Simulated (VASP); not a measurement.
# Al3Ga under changes of volume

One of the cells (16.354 Å³/atom); the others are scaled copies at fixed shape and fractional positions:

```
Ga Al
1.0
     4.02930    0.00000    0.00000
     0.00000    4.02930    0.00000
     0.00000    0.00000    4.02930
Ga Al
1 3
Direct
  0.00000 0.00000 0.00000
  0.50000 0.00000 0.50000
  0.00000 0.50000 0.50000
  0.50000 0.50000 0.00000
```

The cell comes from a database or a generator and needn't be the stable form of this composition.

| Quantity | Value |
| --- | --- |
| Program | VASP 6.6.1 |
| Functional | PBE |
| Potentials or basis | VASP PAW PBE potentials, release 64 (Ga_d, Al) |
| Cutoff | 520 eV |
| k mesh | 7 × 7 × 7 |
| Occupations | fermi-dirac, width 0.05 eV |
| Spin | no spin polarisation |

| volume (Å³/atom) | energy over the lowest point (meV/atom) | pressure (GPa) |
| --- | --- | --- |
| 15.072 | 52.71 | 10.3 |
| 15.392 | ? | ? |
| 15.713 | 20.68 | 5.9 |
| 16.354 | 4.25 | 2.5 |
| 16.675 | 0.77 | 1.0 |
| 16.996 | 0.00 | -0.3 |

**Question.** What does the run at 15.392 Å³/atom give?

**Answer.** Energy over the lowest point 34.49 meV/atom; pressure 8.0 GPa.

Worked out: A Birch-Murnaghan fit of order 3 (a polynomial in V^(-2/3)) to the other rows has its minimum at 16.93 Å³/atom with B0 = V·E''(V) = 64 GPa and B' = 5.5. It gives 34.52 meV/atom at 15.392 Å³/atom, against the run's 34.49, and -dE/dV = 8.0 GPa, against 8.0.

Energies are extrapolated to zero smearing.

Time and hardware: 6 timed runs behind this (PBE equation of state; inputs of 4 atoms) took 16 to 27 s of wall time each (median 22 s), on one MPI rank of AMD EPYC 7R43 (Zen 3). Launch command: `mpirun -np 1 vasp_std > vasp.out`. The hosts were shared with other jobs.
